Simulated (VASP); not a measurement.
# GaIr (Pm-3m) in VASP: settings compared, part 2 of 2

VASP 6.6.1.

### Step 3. Phonons, RPBE

POSCAR reads:

```
GaIr
1.0
    3.0040000000      0.0000000000      0.0000000000
    0.0000000000      3.0040000000      0.0000000000
    0.0000000000      0.0000000000      3.0040000000
Ir Ga
1 1
Direct
    0.5000000000      0.5000000000      0.5000000000
    0.0000000000      0.0000000000      0.0000000000
```

INCAR.step1 reads:

```
  PREC = Accurate
  ENCUT = 600
  EDIFF = 1E-8
  ISMEAR = 1
  SIGMA = 0.1
  LREAL = F
  LASPH = T
  NELM = 60
  ALGO = Normal
  ISIF = 3
  LWAVE = F
  LCHARG = F
  GGA = RP
  IBRION = 2
  NSW = 40
  EDIFFG = -0.002
```

INCAR.step2 reads:

```
  PREC = Accurate
  ENCUT = 600
  EDIFF = 1E-8
  ISMEAR = 1
  SIGMA = 0.1
  LREAL = F
  LASPH = T
  NELM = 60
  ALGO = Normal
  ISIF = 2
  LWAVE = F
  LCHARG = F
  GGA = RP
  IBRION = 6
  NFREE = 2
  POTIM = 0.015
  NSW = 1
```

KPOINTS reads:

```
Automatic mesh
0
Gamma
  7 7 7
```

Potentials or basis: VASP PAW PBE potentials, release 64 (Ir, Ga_d).

Run with:

```sh
cat potpaw_PBE.64/Ir/POTCAR potpaw_PBE.64/Ga_d/POTCAR > POTCAR
cp INCAR.step1 INCAR
mpirun -np 1 vasp_std > vasp.out
cp CONTCAR POSCAR
cp INCAR.step2 INCAR
mpirun -np 1 vasp_std > vasp.out
```

OUTCAR:

```text
PREC = Accurate
   ENCUT = 600
   EDIFF = 1E-8
   ISMEAR = 1
   LREAL = F
   LASPH = T
   NELM = 60
   ISIF = 2
   GGA = RP
   IBRION = 6
   NFREE = 2
   POTIM = 0.015
   NSW = 1

 ion  position               nearest neighbor table
   1  0.500  0.500  0.500-   2 2.66   2 2.66   2 2.66   2 2.66   2 2.66   2 2.66   2 2.66   2 2.66

   2  0.000  0.000  0.000-   1 2.66   1 2.66   1 2.66   1 2.66   1 2.66   1 2.66   1 2.66   1 2.66

  LATTYP: Found a simple cubic cell.
 ALAT       =     3.0760776162

  Lattice vectors:
[... 811 lines left out ...]
  x     0.00000     0.00000     0.00000     0.00000     0.00000     0.00000
  y     0.00000     0.00000     0.00000     0.00000     0.00000     0.00000
  z     0.00000     0.00000     0.00000     0.00000     0.00000     0.00000

 INTERNAL STRAIN TENSOR FOR ION    2 for displacements in x,y,z  (eV/Angst):
          X           Y           Z          XY          YZ          ZX
  --------------------------------------------------------------------------------
  x     0.00000     0.00000     0.00000     0.00000     0.00000     0.00000
  y     0.00000     0.00000     0.00000     0.00000     0.00000     0.00000
  z     0.00000     0.00000     0.00000     0.00000     0.00000     0.00000

 Eigenvectors and eigenvalues of the dynamical matrix
 ----------------------------------------------------

   1 f  =    4.808161 THz    30.210566 2PiTHz  160.382985 cm-1    19.884947 meV
             X         Y         Z           dx          dy          dz
      1.538039  1.538039  1.538039     0.000000    0.516295    0.000000
      0.000000  0.000000  0.000000    -0.000000   -0.856411    0.000000
[... 21 lines left out ...]
   6 f/i=    0.002087 THz     0.013114 2PiTHz    0.069621 cm-1     0.008632 meV
             X         Y         Z           dx          dy          dz
      1.538039  1.538039  1.538039    -0.000000   -0.856411   -0.000000
      0.000000  0.000000  0.000000    -0.000000   -0.516295    0.000000

 ELASTIC MODULI CONTR FROM IONIC RELAXATION (kBar)
 Direction    XX          YY          ZZ          XY          YZ          ZX
 --------------------------------------------------------------------------------
 XX           0.0000      0.0000      0.0000      0.0000      0.0000      0.0000
 YY           0.0000      0.0000      0.0000      0.0000      0.0000      0.0000
 ZZ           0.0000      0.0000      0.0000      0.0000      0.0000      0.0000
 XY           0.0000      0.0000      0.0000      0.0000      0.0000      0.0000
 YZ           0.0000      0.0000      0.0000      0.0000      0.0000      0.0000
 ZX           0.0000      0.0000      0.0000      0.0000      0.0000      0.0000
 --------------------------------------------------------------------------------
```

OUTCAR.step1:

```text
PREC = Accurate
   ENCUT = 600
   EDIFF = 1E-8
   ISMEAR = 1
   LREAL = F
   LASPH = T
   NELM = 60
   ISIF = 3
   GGA = RP
   IBRION = 2
   NSW = 40
[... 757 lines left out ...]
      1      -6.2468      2.00000
      2      -6.2468      2.00000
      3      -6.0367      2.00000
      4      -6.0367      2.00000
      5      -6.0367      2.00000
      6      -3.0317      2.00000
      7       4.4593      2.00000
      8       4.4593      2.00000
      9       7.8389      2.00000
     10       7.8389      2.00000
     11       7.8389      2.00000
     12      13.0462      0.00000
     13      13.0462      0.00000
     14      13.0462      0.00000
[... 370 lines left out ...]
  FREE ENERGIE OF THE ION-ELECTRON SYSTEM (eV)
  ---------------------------------------------------
  free  energy   TOTEN  =       -11.4616221481 eV

  energy  without entropy=      -11.4625164176  energy(sigma->0) =      -11.46192024

 reached required accuracy - stopping structural energy minimisation
```

Wall time 2.5 min (1 thread of AMD EPYC 7R13 (Zen 3), shared host); peak memory 0.15 GiB.

What came out:

| Quantity | Value |
| --- | --- |
| Relaxed volume | 14.55 Å³/atom |
| Relaxed cell | a = 3.076 Å, b = 3.076 Å, c = 3.076 Å, α = 90.00°, β = 90.00°, γ = 90.00° |
| Space group after relaxing (to 0.05 Å) | Pm-3m (No. 221) |
| Highest phonon frequency at Γ, LO-TO splitting left out | 160 cm⁻¹ |

The path:
```
step  energy change (eV)  largest force (eV/Å)  pressure (GPa)  volume (Å³)
   1              0.0000                0.0000           17.57        27.11
   2              0.2016                0.0000          -19.76        33.37
   3             -0.1017                0.0000           -0.61        29.20
   4             -0.1019                0.0000           -0.07        29.12
   5             -0.1019                0.0000            0.23        29.08
   6             -0.1019                0.0000            0.21        29.08
   7             -0.1019                0.0000            0.19        29.08
   8             -0.1019                0.0000            0.19        29.08
   9             -0.1019                0.0000            0.19        29.08
  10             -0.1019                0.0000            0.19        29.08
  11             -0.1019                0.0000            0.18        29.08
  12             -0.1019                0.0000            0.18        29.08
  13             -0.1019                0.0000            0.17        29.08
  14             -0.1019                0.0000            0.15        29.09
  15             -0.1019                0.0000            0.11        29.09
  16             -0.1019                0.0000            0.04        29.10
  17             -0.1019                0.0000            0.00        29.11
```

Final structure:
```cif
data_structure
_symmetry_space_group_name_H-M 'P 1'
_symmetry_Int_Tables_number 1
_cell_length_a 3.0761
_cell_length_b 3.0761
_cell_length_c 3.0761
_cell_angle_alpha 90.000
_cell_angle_beta 90.000
_cell_angle_gamma 90.000
_cell_volume 29.11
loop_
_atom_site_label
_atom_site_type_symbol
_atom_site_fract_x
_atom_site_fract_y
_atom_site_fract_z
_atom_site_occupancy
Ir1 Ir 0.50000 0.50000 0.50000 1
Ga1 Ga 0.00000 0.00000 0.00000 1
```

Phonon frequencies in cm⁻¹ (negative: imaginary):
| q point | frequencies |
| --- | --- |
| (0.000, 0.000, 0.000) | 0 0 0 160 160 160 |

Caveat: the PAW data sets were made with another functional, which shifts forces and pressure a little. The run has no spin-orbit coupling, so splittings on Ir are missing.

### Step 4. For comparison

An earlier run on the cell as given: functional PBE; potentials or basis VASP PAW PBE potentials, release 64 (Ir, Ga_d); cutoff 520 eV; k mesh 9 × 9 × 9; occupations fermi-dirac, width 0.05 eV; no spin polarisation.

* Pressure: 13.6 GPa
* Band gap on the k mesh: none (metal or under the smearing width)

### Step 5. Summary

```tsv
task	level	potentials or basis	U	cell	k mesh	cutoff (eV)	smearing	LDAUTYPE	hund's J	other keys	pressure (GPa)
band structure	PBE+D3(BJ)+U	VASP PAW PBE potentials, release 64 (Ir, Ga_h)	Ir d U = 1 eV, J = 0.5 eV	volume scaled by 1.04	9 × 9 × 9	900	tetrahedron	1	0.5	ISMEAR = -5; SIGMA = 0.02	-3.9
phonons	RPBE	VASP PAW PBE potentials, release 64 (Ir, Ga_d)	-	relaxed	7 × 7 × 7	600	methfessel-paxton 0.1 eV	-	-	-	-
single point	PBE	VASP PAW PBE potentials, release 64 (Ir, Ga_d)	-	as given	9 × 9 × 9	520	fermi-dirac 0.05 eV	-	-	-	13.6
```

Alike in all rows: no spin polarisation.

Caveats: spin-orbit coupling is left out, which moves the levels of the heavy elements (some runs); U without spin polarisation on a metal has little footing (some runs); pairwise dispersion overbinds metals, which lowers pressure and volume (some runs); the U is typed as a test and isn't derived for this compound (some runs); tetrahedron occupations give inexact forces and stress in metals (some runs); the PAW data sets were made with another functional, which shifts forces and pressure a little (some runs).

Total energies depend on the potentials used, so only differences within one code and one set of settings carry meaning.
